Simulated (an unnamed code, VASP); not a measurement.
# B2W: VASP beside the unnamed code, part 2 of 2

One calculation is typed for both programs; each brings its own data sets. How far apart do they land? The cell is taken from a series of runs on this material, whose earlier steps may have relaxed, scaled, displaced or heated it; both programs get it as it stands.

VASP 6.6.1 and the unnamed code.

So far: Starting point; the unnamed code: relaxation of cell and atoms, PBE, pair 1; VASP: relaxation of cell and atoms, PBE, pair 1; Comparison.

## Step 5: unnamed code: relaxation of cell and atoms, PBE, pair 2

Level of this step: the unnamed code beside VASP: Kohn-Sham DFT, plane waves, PBE (unnamed code).

The relaxed volume is the usual yardstick between codes: in a stiff, nearly cubic crystal its relative difference is about their pressure difference at one cell divided by the bulk modulus.

The cell is taken from a series of runs on this material, whose earlier steps may have relaxed, scaled, displaced or heated it; both programs get it as it stands.

The input, input.yaml:

```yaml
crystal:
  lattice:
    - [3.020593622, 0.0, 0.0]
    - [-1.510296811, 2.6159108111, 0.0]
    - [0.0, 0.0, 3.3643314637]
  atoms:
    - { symbol: B, position: [0.3333333333, 0.6666666667, 0.5] }
    - { symbol: B, position: [0.6666666667, 0.3333333333, 0.5] }
    - { symbol: W, position: [0.0, 0.0, 0.0] }
kpoints:
  mp_grid: { grid: [15, 15, 12] }
hamiltonian:
  xc: pbe
scf:
  occupations: { method: methfessel_paxton, width: 0.15 }
output:
  forces: true
  stress: true
  eigenvalues: true
relax:
  adjacent_minimum: "off"
  f_tol: 0.001
  max_steps: 60
  cell: { stress_tol: 0.01 }
```

The run is started by

```sh
> dft run input.yaml --threads 2 --pin off --max-ram 5120MiB --backend cpu --events-out ev --progress --plain --runs-dir out
```

Numbers of over 12 decimals in the logs are rounded to 6 here.

The program printed:

```text
[...]
Crystal: 3 atoms, lattice volume = 26.584 Å³
Basis set: ecut = 420 eV, 527 PW (Γ), exchange–correlation on 48×48×48 points (8 copies of the dense FFT grid, shifted against one another)
Bands: 14, of which v1, the nominal top of the filled ones, is band 10 counted from 1 (9 counted from 0)
Symmetry: 24 space group operations
[...]
k-points: 189 of 2700
[...]
k-point 188: bands = [... 6 lower, 13.1337, 15.0325, 15.0325, 21.5343, 23.5418, 24.4691, 24.4691, 24.9020]
--- Relaxed structure (4 steps of the walk, 4 accepted, 1 SCFs on fresh bases) ---
[...]
cell:  # Å, volume = 26.5800 Å³
    - [3.021069, 0.0, 0.0]
    - [-1.510534, 2.616322, 0.0]
    - [0.0, 0.0, 3.362815]
  atoms:
    - { symbol: B, position: [0.333333, 0.666667, 0.5] }
    - { symbol: B, position: [0.666667, 0.333333, 0.5] }
    - { symbol: W, position: [0, 0, 0.0] }
[key lines of the parts left out:]
SCF converged after 4 iterations
Free energy (F): -10696.897803 eV
Fermi energy:    20.380308 eV
P = ⅓ Tr σ = 0.0002 GPa (0.002 kbar)
```

It took 7.1 s on 2 threads of Intel Xeon Platinum 8488C (Sapphire Rapids), shared host; peak memory 0.44 GiB.

## Step 6: VASP: relaxation of cell and atoms, PBE, pair 2

The same cell, functional, mesh and smearing now go to VASP, with its own data sets.

The input, INCAR:

```
SYSTEM = B2W
PREC = Accurate
ENCUT = 600
EDIFF = 1E-07
NELM = 120
ISMEAR = 1
SIGMA = 0.15
LREAL = .FALSE.
ALGO = Normal
GGA = PE
NBANDS = 12
LASPH = .TRUE.
LORBIT = 11
LWAVE = .FALSE.
LCHARG = .FALSE.
ISIF = 3
IBRION = 2
NSW = 80
EDIFFG = -0.005
GGA_COMPAT = .FALSE.
NELMIN = 4
```

The input, POSCAR:

```
B2W
1.0
    3.0205940000      0.0000000000      0.0000000000
   -1.5102970000      2.6159110000      0.0000000000
    0.0000000000      0.0000000000      3.3643310000
B W
2 1
Direct
    0.3333333970      0.6666667941      0.5000001486
    0.6666666030      0.3333332059      0.5000001486
    0.0000000000      0.0000000000      0.0000000000
```

The input, KPOINTS:

```
Automatic mesh
0
Gamma
15 15 12
0 0 0
```

The projector-augmented-wave data sets are B and W (PBE family, release 64).

The run is started by

```sh
> mpirun -np 1 vasp_std
```

The program printed:

```text
[... set-up lines as in an earlier step ...]
 entering main loop
       N       E                     dE             d eps       ncg     rms          rms(c)
DAV:   1     0.300169797569E+02    0.30017E+02   -0.61941E+03  4536   0.102E+03
DAV:   2    -0.278962269660E+02   -0.57913E+02   -0.54021E+02  5308   0.223E+02
DAV:   3    -0.304038864719E+02   -0.25077E+01   -0.23975E+01  6352   0.373E+01
DAV:   4    -0.304342225579E+02   -0.30336E-01   -0.30249E-01  5408   0.380E+00
[...]
DAV:  11    -0.266787018839E+02   -0.89611E-06   -0.45898E-06  5704   0.204E-02    0.153E-02
DAV:  12    -0.266787020061E+02   -0.12218E-06   -0.78446E-07  5444   0.642E-03    0.117E-03
DAV:  13    -0.266787020676E+02   -0.61470E-07   -0.28675E-08  3144   0.199E-03
   1 F= -.26678702E+02 E0= -.26678433E+02  d E =-.266787E+02
[...]
N       E                     dE             d eps       ncg     rms          rms(c)
DAV:   1    -0.266788102854E+02   -0.10828E-03   -0.13583E-02  4576   0.100E+00    0.392E-01
[...]
DAV:   4    -0.266785234043E+02    0.32225E-05   -0.13846E-05  5692   0.285E-02    0.406E-03
DAV:   5    -0.266785235356E+02   -0.13124E-06   -0.51232E-07  5024   0.492E-03    0.160E-03
DAV:   6    -0.266785238560E+02   -0.32042E-06   -0.95946E-08  3280   0.187E-03    0.333E-04
DAV:   7    -0.266785238918E+02   -0.35819E-07   -0.91471E-09  2468   0.887E-04
   2 F= -.26678524E+02 E0= -.26678270E+02  d E =0.178176E-03
 trial-energy change:    0.000178  1 .order    0.000193   -0.000601    0.000988
 step:   0.3920(harm=  0.3783)  dis= 0.00000  next Energy=   -26.678821 (dE=-0.119E-03)
[...]
N       E                     dE             d eps       ncg     rms          rms(c)
DAV:   1    -0.266789417958E+02   -0.41794E-03   -0.50063E-03  4572   0.606E-01    0.238E-01
DAV:   2    -0.266788447843E+02    0.97012E-04   -0.20899E-04  5444   0.109E-01    0.954E-02
DAV:   3    -0.266788262754E+02    0.18509E-04   -0.22268E-05  5140   0.336E-02    0.403E-02
DAV:   4    -0.266788218468E+02    0.44286E-05   -0.51779E-06  5660   0.174E-02    0.249E-03
DAV:   5    -0.266788218274E+02    0.19348E-07   -0.18804E-07  3916   0.301E-03
   3 F= -.26678822E+02 E0= -.26678558E+02  d E =-.119760E-03
[...]
reached required accuracy - stopping structural energy minimisation
```

Hardware: 1 MPI rank of Intel Xeon at 2.60GHz (Ice Lake), shared host.

From OUTCAR (step 6):

```text
  Total        0.0122368      0.0122368     -0.0119855      0.0000000     -0.0000000      0.0000000
  in kB        0.7390611      0.7390611     -0.7238841      0.0000000     -0.0000000      0.0000000
  external PRESSURE =       0.2514127 kB  Pullay stress =       0.0000000 kB

 POSITION                                       TOTAL-FORCE (eV/Angst)
 -----------------------------------------------------------------------------------
     -0.00000      1.74277      1.68088        -0.000000     -0.000000      0.000000
      1.50928      0.87138      1.68088         0.000000      0.000000      0.000000
     -0.00000     -0.00000      3.36176        -0.000000     -0.000000      0.000000
 -----------------------------------------------------------------------------------
    total drift:                               -0.000000      0.000000     -0.000102

  FREE ENERGIE OF THE ION-ELECTRON SYSTEM (eV)
  ---------------------------------------------------
  free  energy   TOTEN  =       -26.6788218274 eV

  energy  without entropy=      -26.6780318276  energy(sigma->0) =      -26.67855849

[... 2 parts as in an earlier step ...]

[... 2 further parts left out ...]
[key lines of the parts left out:]
E-fermi :   9.8276
```

## Step 7: Comparison

What differs besides the data sets and the points named for the pairs above, as far as they apply: the data sets hold 20 valence electrons in the unnamed code (on its default PAW (the set named soft_2) files) and 12 in VASP. Total energies have different zeros and are not compared.

The two programs side by side:

| quantity | unnamed code | VASP | difference |
| --- | --- | --- | --- |
| volume (Å³) | 26.58 | 26.53 | +0.20 % |
| edge a after relaxation, in the typed setting (Å) | 3.021 | 3.019 | +0.08 % |
| edge c after relaxation, in the typed setting (Å) | 3.363 | 3.362 | +0.03 % |

## Step 8: Results

```json
{"difference in volume (relaxation of cell and atoms, PBE, pair 1)": "0.20 %", "difference in volume (relaxation of cell and atoms, PBE, pair 2)": "0.20 %"}
```

In words: The difference in volume is 0.20 % (relaxation of cell and atoms, PBE, pair 2), within the 1.2 % picked in this series as the mark of a large difference, as far as the stopping tolerances let one tell. The data sets hold unlike numbers of valence electrons (20 in the unnamed code and 12 in VASP), so part of the differences may come from the potentials. 1 further pair of this series is not shown here. How closely two codes agree says nothing of how well the functional describes the real material.

[Lines on the potential files, build, host, timing and source positions are cut from VASP's logs without a mark.]

[Logs are printed without paths, hosts, clocks, repeated set-up lines and the standing remarks that a program may print on its own settings, such as how far it seeks lower states.]

[Hosts, paths, dates, database ids (printed as entryN), source tags and the programs' standing remarks are cut or masked in the printed files.]

[VASP runs that did not converge can be left out without a line of their own.]
